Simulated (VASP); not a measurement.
# CaAlSiH (P3m1) in VASP: single point with LDA

Aim: the single point of CaAlSiH with LDA.

All numbers are computed with VASP 6.6.1; they aren't measurements. Logs are shortened: lines on timing, memory, paths and dates and some standing lists are left out, and cuts for length are marked.

### Step 1. The cell of the first run

The structure is trigonal, space group P3m1 (No. 156). Conventional cell: a = 4.072 Å, b = 4.072 Å, c = 4.227 Å, α = 90.00°, β = 90.00°, γ = 120.00°. Within 3.1 Å of Ca (site symmetry 3m) lie 3 H at 2.36 Å and 3 Si at 3.04 Å and 3 Al at 3.06 Å. Within 2.4 Å of Al (site symmetry 3m) lie 1 H at 1.78 Å and 3 Si at 2.38 Å. Within 3.1 Å of Si (site symmetry 3m) lie 3 Al at 2.38 Å and 3 Ca at 3.04 Å. Within 2.4 Å of H (site symmetry 3m) lie 1 Al at 1.78 Å and 3 Ca at 2.36 Å.

### Step 2. Single point, LDA (volume scaled by 0.94, then relaxed in part)

INCAR reads:

```
ALGO = Normal ; EDIFF = 1E-6
ENCUT = 520 ; GGA = CA
ISIF = 2 ; ISMEAR = 0
LASPH = True ; LCHARG = True
LELF = True ; LREAL = False
LVHAR = True ; LWAVE = False
NBANDS = 17 ; NELM = 100
PREC = Accurate ; SIGMA = 0.02
```

KPOINTS reads:

```
k-points
0
Gamma
  12 12 8
```

POSCAR reads:

```
CaAlSiH
1.0
    4.0720683763      0.0000000000      0.0000000000
   -2.0360341881      3.5265146598      0.0000000000
    0.0000000000      0.0000000000      4.2266811280
Ca Al Si H
1 1 1 1
Direct
    0.0000000000      0.0000000000      1.0140106182
    0.6666666667      0.3333333333      0.4776108263
    0.3333333333      0.6666666667      0.5592281904
    0.6666666667      0.3333333333      0.0558503651
```

Potentials or basis: VASP PAW LDA potentials, release 64 (Ca_sv, Al, Si, H).

Run with:

```sh
$ cat potpaw_LDA.64/Ca_sv/POTCAR potpaw_LDA.64/Al/POTCAR potpaw_LDA.64/Si/POTCAR potpaw_LDA.64/H/POTCAR > POTCAR
$ mpirun -np 1 vasp_std > vasp.out
```

OUTCAR:

```text
EDIFF = 1E-6
   ENCUT = 520
   GGA = CA
   ISIF = 2
   ISMEAR = 0
   LASPH = True
   LREAL = False
   NELM = 100
   PREC = Accurate

 ion  position               nearest neighbor table
   1  0.000  0.000  0.014-   3 3.04   3 3.04   3 3.04   2 3.06   2 3.06   2 3.06   2 3.27   2 3.27
                             2 3.27
   2  0.667  0.333  0.478-   4 1.78   3 2.38   3 2.38   3 2.38   1 3.06   1 3.06   1 3.06   1 3.27
                             1 3.27   1 3.27
   3  0.333  0.667  0.559-   2 2.38   2 2.38   2 2.38   1 3.04   1 3.04   1 3.04
   4  0.667  0.333  0.056-   2 1.78

  LATTYP: Found a hexagonal cell.
 ALAT       =     4.0720683763
 C/A-ratio  =     1.0379690952

  Lattice vectors:

 A1 = (   4.0720683763,   0.0000000000,   0.0000000000)
 A2 = (  -2.0360341881,   3.5265146598,   0.0000000000)
 A3 = (   0.0000000000,   0.0000000000,   4.2266811280)

Analysis of symmetry for initial positions (statically):
=====================================================================
 Subroutine PRICEL returns:
 Original cell was already a primitive cell.

 Routine SETGRP: Setting up the symmetry group for a
 hexagonal supercell.

 Subroutine GETGRP returns: Found  6 space group operations
 (whereof  6 operations were pure point group operations)
 out of a pool of 24 trial point group operations.

The static configuration has the point symmetry C_3v.

Analysis of symmetry for dynamics (positions and initial velocities):
=====================================================================
 Subroutine PRICEL returns:
 Original cell was already a primitive cell.

 Routine SETGRP: Setting up the symmetry group for a
 hexagonal supercell.

 Subroutine GETGRP returns: Found  6 space group operations
 (whereof  6 operations were pure point group operations)
 out of a pool of 24 trial point group operations.

The dynamic configuration has the point symmetry C_3v.

 Subroutine INISYM returns: Found  6 space group operations
 (whereof  6 operations are pure point group operations),
 and found     1 'primitive' translations

----------------------------------------------------------------------------------------

                                     Primitive cell

  volume of cell :      60.6960

  direct lattice vectors                    reciprocal lattice vectors
     4.072068376  0.000000000  0.000000000     0.245575444  0.141783049  0.000000000
    -2.036034188  3.526514660  0.000000000     0.000000000  0.283566098  0.000000000
     0.000000000  0.000000000  4.226681128     0.000000000  0.000000000  0.236592250

  length of vectors
     4.072068376  4.072068376  4.226681128     0.283566098  0.283566098  0.236592250

  position of ions in fractional coordinates (direct lattice)
     0.000000000  0.000000000  0.014010618
     0.666666667  0.333333333  0.477610826
     0.333333333  0.666666667  0.559228190
     0.666666667  0.333333333  0.055850365

  ion indices of the primitive-cell ions
   primitive index   ion index
                 1           1
                 2           2
                 3           3
                 4           4

----------------------------------------------------------------------------------------

 KPOINTS: k-points

Automatic generation of k-mesh.
 Grid dimensions read from file:
 generate k-points for:   12   12    8

 Generating k-lattice:

  Cartesian coordinates                     Fractional coordinates (reciprocal lattice)
     0.020464620  0.011815254  0.000000000     0.083333333  0.000000000  0.000000000
     0.000000000  0.023630508  0.000000000     0.000000000  0.083333333  0.000000000
     0.000000000  0.000000000  0.029574031     0.000000000  0.000000000  0.125000000

  Length of vectors
     0.023630508  0.023630508  0.029574031

  Shift w.r.t. Gamma in fractional coordinates (k-lattice)
     0.000000000  0.000000000  0.000000000

 Subroutine IBZKPT returns following result:
 ===========================================

 Found    131 irreducible k-points:

 Following reciprocal coordinates:
            Coordinates               Weight
  0.000000  0.000000  0.000000      1.000000
  0.083333  0.000000  0.000000      6.000000
  0.166667  0.000000  0.000000      6.000000
  0.250000  0.000000  0.000000      6.000000
  0.333333 -0.000000  0.000000      6.000000
  0.416667  0.000000  0.000000      6.000000
[... 16 lines left out ...]
  0.166667  0.000000  0.125000      6.000000
  0.000000  0.166667  0.125000      6.000000
 [... further k-points ...]
   k-points           NKPTS =    131   k-points in BZ     NKDIM =    131   number of bands    NBANDS=     17
   number of dos      NEDOS =    301   number of ions     NIONS =      4
   total plane-waves  NPLWV =  28800
   dimension x,y,z NGX =    30 NGY =   30 NGZ =   32
   dimension x,y,z NGXF=    60 NGYF=   60 NGZF=   64
   ions per type =               1   1   1   1
   NGX,Y,Z   is equivalent  to a cutoff of  12.25, 12.25, 12.59 a.u.
   NGXF,Y,Z  is equivalent  to a cutoff of  24.50, 24.50, 25.17 a.u.
 SYSTEM =  unknown system
   PREC   = accura    normal or accurate (medium, high low for compatibility)
   ISTART =      0    job   : 0-new  1-cont  2-samecut
   ICHARG =      2    charge: 1-file 2-atom 10-const
   ISPIN  =      1    spin polarized calculation?
   LNONCOLLINEAR =      F non collinear calculations
   LSORBIT =      F    spin-orbit coupling
   LASPH  =      T    aspherical Exc in radial PAW
   ENCUT  =  520.0 eV  38.22 Ry    6.18 a.u.   7.57  7.57  7.86*2*pi/ulx,y,z
   NELM   =    100;   NELMIN=  2; NELMDL= -5     # of ELM steps
   EDIFF  = 0.1E-05   stopping-criterion for ELM
   LREAL  =      F    real-space projection
   EDIFFG = 0.1E-04   stopping-criterion for IOM
   NSW    =      0    number of steps for IOM
   IBRION =     -1    ionic relax: 0-MD 1-quasi-New 2-CG
   NFREE  =      0    steps in history (QN), initial steepest desc. (CG)
   ISIF   =      2    stress and relaxation
   ISYM   =      2    0-nonsym 1-usesym 2-fastsym
   POTIM  = 0.5000    time-step for ionic-motion
   TEBEG  =    0.0;   TEEND  =   0.0 temperature during run
   PSTRESS=    0.0 pullay stress
   NELECT =      18.0000    total number of electrons
   NUPDOWN=      -1.0000    fix difference up-down
   EMIN   =  10.00;   EMAX   =-10.00  energy-range for DOS
   EFERMI =   0.00;   METHOD = LEGACY
   ISMEAR =     0;   SIGMA  =   0.02  broadening in eV -4-tet -1-fermi 0-gaus
   EFERMI_NEDOS =   21; number of points for ismear=-14 and -15
   IALGO  =     38    algorithm
   IMIX   =      4    mixing-type and parameters
     AMIX     =   0.40;   BMIX     =  1.00
     AMIX_MAG =   1.60;   BMIX_MAG =  1.00
  volume/ion in A,a.u.               =      15.17       102.40
  Fermi-wavevector in a.u.,A,eV,Ry     =   1.091722  2.063056 16.216212  1.191858
  Thomas-Fermi vector in A             =   2.227974
   LORBIT       =      0    0 simple, 1 ext, 2 COOP (PROOUT), +10 PAW based schemes
   GGA     = CA    functional components
   LHFCALC =     F    Hartree Fock is set to
   AEXX    =    0.0000 exact exchange contribution
   IVDW    =     0    specifies the selected vdW correction
   LEPSILON=     F    determine dielectric tensor
   LRPA    =     F    only Hartree local field effects (RPA)
 non-spin polarized calculation
 Gauss-broadening in eV      SIGMA  =   0.02
  energy-cutoff  :      520.00
  volume of cell :       60.70
 maximum number of plane-waves:      1666
   NGX = 15   NGY = 15   NGZ = 15

 number of electron      17.9999999 magnetization

 Free energy of the ion-electron system (eV)
  ---------------------------------------------------
  ext. energy  EPLUGINS =         0.00000000
  ---------------------------------------------------
  free energy    TOTEN  =       -17.63146396 eV

  energy without entropy =      -17.63142363  energy(sigma->0) =      -17.63144380

 E-fermi :   6.1887     XC(G=0): -10.2148

 val. band max:        5.9521964185   @ k =   0.0000   0.0000   0.3750
 cond. band min:       6.2032852707   @ k =   0.5000   0.0000   0.2500
 fundamental gap:      0.2510888522
 Fermi energy:         6.1886758510

 k-point     1 :       0.0000    0.0000    0.0000
  band No.  band energies     occupation
      1     -34.3066      2.00000
      2     -15.7268      2.00000
      3     -15.6163      2.00000
      4     -15.6163      2.00000
      5      -4.7074      2.00000
      6       1.6963      2.00000
[... 9 lines left out ...]
     16      10.3477      0.00000
     17      10.5879      0.00000

 k-point     2 :       0.0833    0.0000    0.0000
  band No.  band energies     occupation
      1     -34.3061      2.00000
      2     -15.7257      2.00000
      3     -15.6248      2.00000
      4     -15.6180      2.00000
      5      -4.6250      2.00000
      6       1.6058      2.00000
[... 9 lines left out ...]
     16      10.4950      0.00000
     17      10.8864      0.00000

 k-point     3 :       0.1667    0.0000    0.0000
  band No.  band energies     occupation
      1     -34.3047      2.00000
      2     -15.7226      2.00000
      3     -15.6479      2.00000
      4     -15.6226      2.00000
      5      -4.3818      2.00000
      6       1.2747      2.00000
[... 9 lines left out ...]
     16      10.9503      0.00000
     17      11.1960      0.00000

 k-point     4 :       0.2500    0.0000    0.0000
  band No.  band energies     occupation
      1     -34.3027      2.00000
      2     -15.7184      2.00000
      3     -15.6790      2.00000
      4     -15.6289      2.00000
      5      -3.9896      2.00000
      6       0.6547      2.00000
[... 9 lines left out ...]
     16      11.4581      0.00000
     17      11.7045      0.00000
[... 343 lines left out ...]
      1     -34.3057      2.00000
      2     -15.7356      2.00000
      3     -15.6239      2.00000
      4     -15.6172      2.00000
      5      -4.5142      2.00000
      6       1.1746      2.00000
[... 9 lines left out ...]
     16      10.3917      0.00000
     17      11.0097      0.00000

 k-point    23 :       0.1667    0.0000    0.1250
  band No.  band energies     occupation
      1     -34.3043      2.00000
      2     -15.7322      2.00000
      3     -15.6468      2.00000
      4     -15.6218      2.00000
      5      -4.2778      2.00000
      6       1.0471      2.00000
[... 9 lines left out ...]
     16      10.5077      0.00000
     17      11.9090      0.00000

 k-point    24 :       0.0000    0.1667    0.1250
  band No.  band energies     occupation
      1     -34.3043      2.00000
      2     -15.7322      2.00000
      3     -15.6467      2.00000
      4     -15.6218      2.00000
      5      -4.2762      2.00000
      6       1.0185      2.00000
[... 9 lines left out ...]
     16      10.7622      0.00000
     17      11.1840      0.00000

 [... further k-points ...]

------------------------ aborting loop because EDIFF is reached ----------------------------------------

  FORCE on cell =-STRESS in cart. coord.  units (eV):
  Direction    XX          YY          ZZ          XY          YZ          ZX
  --------------------------------------------------------------------------------------
  -------------------------------------------------------------------------------------
  Total        1.2590555      1.2590555      1.2293271      0.0000000     -0.0000000      0.0000000
  in kB       33.2349645     33.2349645     32.4502312      0.0000000     -0.0000000      0.0000000
  external PRESSURE =      32.9733867 kB  Pullay stress =       0.0000000 kB

 VOLUME and BASIS-vectors are now :
 -----------------------------------------------------------------------------
  energy-cutoff  :      520.00
  volume of cell :       60.70
      direct lattice vectors                 reciprocal lattice vectors
     4.072068376  0.000000000  0.000000000     0.245575444  0.141783049  0.000000000
    -2.036034188  3.526514660  0.000000000     0.000000000  0.283566098  0.000000000
     0.000000000  0.000000000  4.226681128     0.000000000  0.000000000  0.236592250

 POSITION                                       TOTAL-FORCE (eV/Angst)
 -----------------------------------------------------------------------------------
      0.00000      0.00000      0.05922         0.000000      0.000000      0.001395
      2.03603      1.17550      2.01871        -0.000000      0.000000      0.006126
     -0.00000      2.35101      2.36368         0.000000     -0.000000     -0.001445
      2.03603      1.17550      0.23606         0.000000      0.000000     -0.006077
 -----------------------------------------------------------------------------------
    total drift:                               -0.000000     -0.000000      0.000300

  FREE ENERGIE OF THE ION-ELECTRON SYSTEM (eV)
  ---------------------------------------------------
  free  energy   TOTEN  =       -17.6314639586 eV

  energy  without entropy=      -17.6314236334  energy(sigma->0) =      -17.63144380
```

Run time: 1.9 min. Hardware: 1 thread of AMD EPYC 7R13, shared host; peak memory 0.25 GiB.

What came out:

| Quantity | Value |
| --- | --- |
| Free energy | -17.6315 eV |
| Pressure | 3.3 GPa |
| Largest force | 0.006 eV/Å |
| Band gap on the k mesh | zero (band 9 reaches 6.26 eV, above the bottom of band 10 at 6.20 eV) |

Forces in eV/Å, atoms in the order of the input:
```
Ca   0.000  0.000  0.001
Al   0.000  0.000  0.006
Si   0.000  0.000 -0.001
H    0.000  0.000 -0.006
```

Stress tensor (GPa, compression positive):
```
3.32 0.00 0.00
0.00 3.32 0.00
0.00 0.00 3.25
```

Levels at points of the mesh, in eV from the Fermi level:
```tsv
k point	band 5	band 6	band 7	band 8	band 9	band 10	band 11	band 12	band 13	band 14
(0.00, 0.00, 0.00)	-10.90	-4.49	-1.88	-1.75	-1.75	0.86	2.03	2.03	3.32	3.32
(0.50, 0.00, 0.00)	-8.67	-7.59	-3.30	-2.57	-1.29	0.28	1.90	2.39	2.77	3.97
(0.00, 0.00, 0.50)	-9.84	-7.20	-1.05	-1.05	0.07	0.66	0.66	1.63	1.63	2.12
(0.50, 0.00, 0.50)	-8.38	-6.33	-5.56	-2.83	-2.70	0.67	3.05	3.75	4.29	4.37
```
